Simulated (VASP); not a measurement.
The system is Pd.

```
CELL_PARAMETERS angstrom
0.00000 1.94650 1.94650
1.94650 0.00000 1.94650
1.94650 1.94650 0.00000
ATOMIC_POSITIONS crystal
Pd 0.00000 0.00000 0.00000
```

```yaml
Program: VASP 6.6.1
Task: relaxation of cell and atoms
Functional: LDA
Potentials_or_basis: VASP PAW LDA potentials, release 64 (Pd)
Cutoff: 500 eV
k_mesh: 20 × 20 × 20
Occupations: methfessel-paxton, width 0.1 eV
Spin: no spin polarisation
```

At the start: pressure -8.4 GPa; volume 14.75 Å³/atom.

**Question.** Where does the relaxation end?

**Answer.** Over 4 steps the energy falls by 16.4 meV/atom and the volume is 14.15 Å³/atom (-4.1 %); space group Fm-3m (No. 225, to 0.1 Å) before and after.

The path:
| step | energy change (eV) | largest force (eV/Å) | pressure (GPa) | volume (Å³) |
| --- | --- | --- | --- | --- |
| 1 | 0.0000 | 0.0000 | -8.40 | 14.75 |
| 2 | 0.0409 | 0.0000 | 20.02 | 13.16 |
| 3 | -0.0164 | 0.0000 | -0.20 | 14.16 |
| 4 | -0.0164 | 0.0000 | -0.03 | 14.15 |

Final structure:
```xyz
1
Lattice="0.0000 1.9198 1.9198 1.9198 0.0000 1.9198 1.9198 1.9198 0.0000" Properties=species:S:1:pos:R:3 pbc="T T T"
Pd    3.8397    1.9198    1.9198
```

Run time: the LDA cell relaxation behind this took 42 s of wall time on one MPI rank of Intel Xeon 8481C. Launch command: `mpirun -np 1 vasp_std > vasp.out`. The host was shared, so the time is rough.
